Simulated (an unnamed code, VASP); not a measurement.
**Cross-check of CaS between VASP and the unnamed code**

Wanted: the spread between two codes on one cell, functional and k mesh. The cell is taken from a series of VASP runs on this material, whose earlier steps may have relaxed, scaled or displaced it; both programs get it as it stands.

Calculated with the unnamed code; plane waves, with VASP 6.6.1 beside it; zone-centre phonons at PBE.

## 1. The starting structure

Symmetry: Fm-3m, No. 225, cubic system. The conventional cell has a = 5.686 Å, b = 5.686 Å, c = 5.686 Å, α = 90.00°, β = 90.00°, γ = 90.00°. Nearest to Ca lie 6 S at 2.84 Å. S has 6 Ca at 2.84 Å nearest. Farther neighbours and most contacts between anions are not listed.

## 2. The unnamed code: zone-centre phonons, PBE

The unnamed code runs on its default PAW (the set named soft_2) files.

Second derivatives magnify differences that forces hide, and they need a tight electronic threshold.

The input, input.yaml:

```yaml
crystal:
  lattice:
    - [0.0, 2.843, 2.843]
    - [2.843, 0.0, 2.843]
    - [2.843, 2.843, 0.0]
  atoms:
    - { symbol: Ca, position: [0.0, 0.0, 0.0] }
    - { symbol: S, position: [0.5, 0.5, 0.5] }
hamiltonian:
  xc: pbe
  pseudopotentials: { kind: paw }
kpoints:
  mp_grid: { grid: [12, 12, 12] }
scf:
  occupations: { method: fixed }
phonons:
  method: dfpt
  qpoints: [[0, 0, 0]]
  dielectric: true
  rigid_motions: translations
```

The run is started by

```
$ dft run input.yaml --threads 4 --pin off --max-ram 9216MiB --backend cpu --events-out ev --progress --plain --runs-dir out
```

Numbers of over 12 decimals in the logs are rounded to 6 here.

The log of the run:

```text
Engine: dft, aarch64-unknown-linux-gnu
Pseudopotentials: kind: paw
Pseudopotential: Ca, paw, valence charge 10, recommended cutoff 420 eV (normal), Ca.paw
Pseudopotential: S, paw, valence charge 6, recommended cutoff 420 eV (normal), S.paw
Functional definition: PBE
  parameter kappa = 0.804
  parameter beta = 0.066725
  exchange = pbe_x(kappa = kappa, mu = beta*pi^2/3)
  correlation = pbe_c(beta = beta)
Crystal: 2 atoms, lattice volume = 45.958 Å³
Basis set: ecut = 420 eV, 893 PW (Γ), exchange–correlation on 54×54×54 points (8 copies of the dense FFT grid, shifted against one another)
Bands: 12, of which v1, the nominal top of the filled ones, is band 8 counted from 1 (7 counted from 0)
Symmetry: 48 space group operations
k-points: 163 of 1728 (irreducible under 8 space group operations, time reversal used)
Non-local potential: Ca, projectors of the file, l = 0: 3, l = 1: 2, l = 2: 2
Non-local potential: S, projectors of the file, l = 0: 2, l = 1: 2, l = 2: 2
PAW form: soft (Blöchl's): semilocal exchange-correlation on the pseudo side does not see the compensation charge
PAW one-centre angular grid: Ca, 110 points (default); XC on 64 Gauss nodes
PAW one-centre angular grid: S, 110 points (default); XC on 64 Gauss nodes
Initial density: superposition of atomic densities (neutral atoms: chi_scale 0, normalization atom), corrected by the library's trained network
Initial wavefunctions: pseudopotential atomic-orbital guess
Functional: x = pbe(κ = 0.804, μ = 0.219515), c = pbe(β = 0.066725)
SCF iter   1: F=—  HF=-2723.260773 eV  |F-HF|=—  |Δ(HF+E_count)|=         —  Δρ=3.79e-4  dr2=4.10e-5  ethr=1.77e-3  ⟨swp⟩=4.6  Hψ=11115  notcnv=0  defer=76
preconditioner: auto → none  [insulator: Δε(μ)=2.346 eV  Ē_g=16.325 eV  n_scr=14 (ndim 8)  ℏωp=20.5 eV  f_vac=0.000  ε∞_Penn≈2.6]
SCF iter   2: F=—  HF=-2723.260566 eV  |F-HF|=—  |Δ(HF+E_count)|=   2.07e-4  Δρ=3.44e-4  dr2=9.20e-5  ethr=2.56e-7  ⟨swp⟩=3.0  Hψ=5302  notcnv=0  defer=312
SCF iter   3: F=—  HF=-2723.260554 eV  |F-HF|=—  |Δ(HF+E_count)|=   1.27e-5  Δρ=1.14e-4  dr2=5.00e-6  ethr=2.56e-7  ⟨swp⟩=2.3  Hψ=3079  notcnv=0  defer=267
SCF iter   4: F=—  HF=-2723.260570 eV  |F-HF|=—  |Δ(HF+E_count)|=   1.63e-5  Δρ=4.10e-5  dr2=6.44e-7  ethr=3.12e-8  ⟨swp⟩=2.0  Hψ=3094  notcnv=0  defer=17
SCF iter   5: F=—  HF=-2723.260571 eV  |F-HF|=—  |Δ(HF+E_count)|=   9.96e-7  Δρ=1.72e-5  dr2=2.07e-7  ethr=4.02e-9  ⟨swp⟩=3.0  Hψ=3171  notcnv=0  defer=3
SCF iter   6: F=—  HF=-2723.260571 eV  |F-HF|=—  |Δ(HF+E_count)|=   7.53e-9  Δρ=6.90e-6  dr2=3.65e-8  ethr=1.29e-9  ⟨swp⟩=2.0  Hψ=2406  notcnv=0  defer=3
SCF iter   7: F=—  HF=-2723.260571 eV  |F-HF|=—  |Δ(HF+E_count)|=   9.76e-9  Δρ=1.69e-6  dr2=2.28e-9  ethr=2.28e-10  ⟨swp⟩=2.0  Hψ=2453  notcnv=0  defer=3
SCF iter   8: F=—  HF=-2723.260571 eV  |F-HF|=—  |Δ(HF+E_count)|=  6.26e-10  Δρ=5.06e-7  dr2=2.10e-10  ethr=1.42e-11  ⟨swp⟩=2.7  Hψ=2922  notcnv=0  defer=3
SCF iter   9: F=-2723.260571 eV  HF=-2723.260571 eV  |F-HF|=1.55e-11  |Δ(HF+E_count)|=  6.09e-11  Δρ=1.52e-7  dr2=1.88e-11  ethr=1.00e-12  ⟨swp⟩=7.6  Hψ=11870  notcnv=0
SCF 1 converged in 9 iterations: F = -2723.260571 eV  dr2 = 1.88e-11
  greatest PAW one-centre occupation: 0.995 electrons in one spin orbital (limit 2), on the Ca atom at site 0 (counted from 0), in its partial waves of l = 0
NSCF: frozen V_eff on 1 k-points
DFPT response loops at Γ: preconditioner auto → none (the input reference at scf.mixing.eps_inf says where Resta's filter doesn't serve); β = 0.50; Broyden in place of MSR1
SCF converged after 9 iterations
Free energy (F): -2723.260571 eV
Harris-Foulkes:  -2723.260571 eV  (|F-HF|=1.55e-11)
Internal energy: -2723.260571 eV  (E = F + TS)
E sigma→0 (E₀):  -2723.260571 eV
Fermi energy:    6.017945 eV
--- Per-component energies (eV) ---
  E_band       = -133.794054
  E_kinetic    = 386.703496
  E_local      = -821.691397  (includes V_loc(G=0)·N_el)
  E_nonlocal   = 91.689122
  E_hartree    = 269.948291
  E_xc         = -236.099076
  E_vxc        = -260.925744  (∫ρ·V_xc dr)
  E_paw        = -1458.676912  (= ΣΔE_a)
  E_vpaw       = -69.466162  (= ΣTr[D̂ρ^β])
  E_aug_tail   = -0.000004  (compensation charges beyond the density's cutoff)
  E_ewald      = -955.134092
  E_smearing   = -0.000000  (= −TS)
  E_closure    = 0.000000  (closes the sum)
  Σ components = -2723.260571   (vs F -2723.260571, Δ=0.00e0)
--- Band table (eV; the first three rows and the last of 163) ---
  k-point 0: bands = [... 4 lower, -5.3174, 6.0179, 6.0179, 6.0179, 10.1814, 10.1814, 10.1814, 10.2021]
  k-point 1: bands = [... 4 lower, -5.2681, 5.6924, 5.9105, 5.9105, 10.1786, 10.2877, 10.2877, 10.5753]
  k-point 2: bands = [... 4 lower, -5.1305, 4.9724, 5.6493, 5.6493, 10.1964, 10.5714, 10.5714, 11.4276]
  k-point 162: bands = [... 4 lower, -4.5724, 4.2302, 4.2302, 4.4634, 10.8473, 10.8473, 12.0244, 12.4590]
--- Phonons (Γ-DFPT): 2 representative perturbations + reference, on 163 of 1728 k-points (Σ response iterations 6) ---
  k mesh reduced under 8 symmetry operations, with k and −k counted as one. Each operation leaves every solved perturbation unchanged. A smaller set is not considered because the run solves the response to a homogeneous field
  ASR residual: 1.435e-4 → 0.000e0 eV/Å²; symmetrization residual: 3.542e-7 eV/Å²
  ASR residual per site (eV/Å²): 7.59e-5 1.44e-4
  Γ frequencies (cm⁻¹): 0.00 0.00 0.00 221.62 221.62 221.62
  ε∞ (high-frequency dielectric tensor):
        5.016031    -0.000000     0.000000
        0.000000     5.016031    -0.000000
        0.000000     0.000000     5.016031
  ε⁰ (static dielectric tensor: ions relaxed, cell fixed):
       11.843663    -0.000000     0.000000
        0.000000    11.843663    -0.000000
        0.000000    -0.000000    11.843663
  ε⁰ − ε∞ (ionic part):
        6.827632     0.000000     0.000000
        0.000000     6.827632    -0.000000
        0.000000    -0.000000     6.827632
  softest optical mode at Γ: 221.62 cm⁻¹; the repairs (sum rule, projections) moved no ω² at Γ by more than (1.11 cm⁻¹)²
  Born effective charges Z* (e; rows j = field, columns β = displacement):
    site 0:
         2.36191    0.00000    0.00000
         0.00000    2.36191   -0.00000
         0.00000    0.00000    2.36191
    site 1:
        -2.36191   -0.00000   -0.00000
         0.00000   -2.36191    0.00000
         0.00000   -0.00000   -2.36191
  Z* charge neutrality: 5.469e-6 e pre-enforcement
  k-mesh period / interband length: 48.2 Å / 2.01 Å = 23.99 at k = (0.0000, 0.0000, 0.0000), direct gap 4.163 eV — 14 or more, which is no proof of convergence
  optical modes at Γ without the LO–TO term, one row a degenerate level:
      ω (cm⁻¹)  modes    IR ((D/Å)²/amu)
        221.62      3            21.6772
  optical modes at Γ + LO–TO along q̂ = [1.0000, 0.0000, 0.0000]:
      ω (cm⁻¹)  modes    IR ((D/Å)²/amu)
        221.62      2            14.4515
        340.54      1             7.2257
  optical modes at Γ + LO–TO along q̂ = [0.0000, 1.0000, 0.0000]:
      ω (cm⁻¹)  modes    IR ((D/Å)²/amu)
        221.62      2            14.4515
        340.54      1             7.2257
  optical modes at Γ + LO–TO along q̂ = [0.0000, 0.0000, 1.0000]:
      ω (cm⁻¹)  modes    IR ((D/Å)²/amu)
        221.62      2            14.4515
        340.54      1             7.2257
--- Phonons (arbitrary-q DFPT): 1 explicit q-point ---
  q = [0, 0, 0] (of the zone-centre solve; hermiticity 2.20e-7, symmetrization 1.82e-14): -0.00 -0.00 0.00 221.62 221.62 221.62
  sum rule: each row above includes the acoustic sum rule's correction from the zone centre's row sums; it moved no ω² by more than (1.10 cm⁻¹)²
```

Run time: 11 s. Hardware: 4 threads of Arm Neoverse V2, shared host; peak memory 0.59 GiB; 42 s of CPU time.

In the SCF lines HF is the Harris–Foulkes energy and dr2 the Hartree energy of the density residual, in eV; the loop may stop once dr2 is under the threshold and the program's other checks hold. Hψ counts applications of the Hamiltonian.

(Part 1 of 2 ends here.)

[Lines on the potential files, build, host, timing and source positions are cut from VASP's logs without a mark.]

[Logs are printed without paths, hosts, clocks, repeated set-up lines and the standing remarks that a program may print on its own settings, such as how far it seeks lower states.]

[Hosts, paths, dates, database ids (printed as entryN), source tags and the programs' standing remarks are cut or masked in the printed files.]
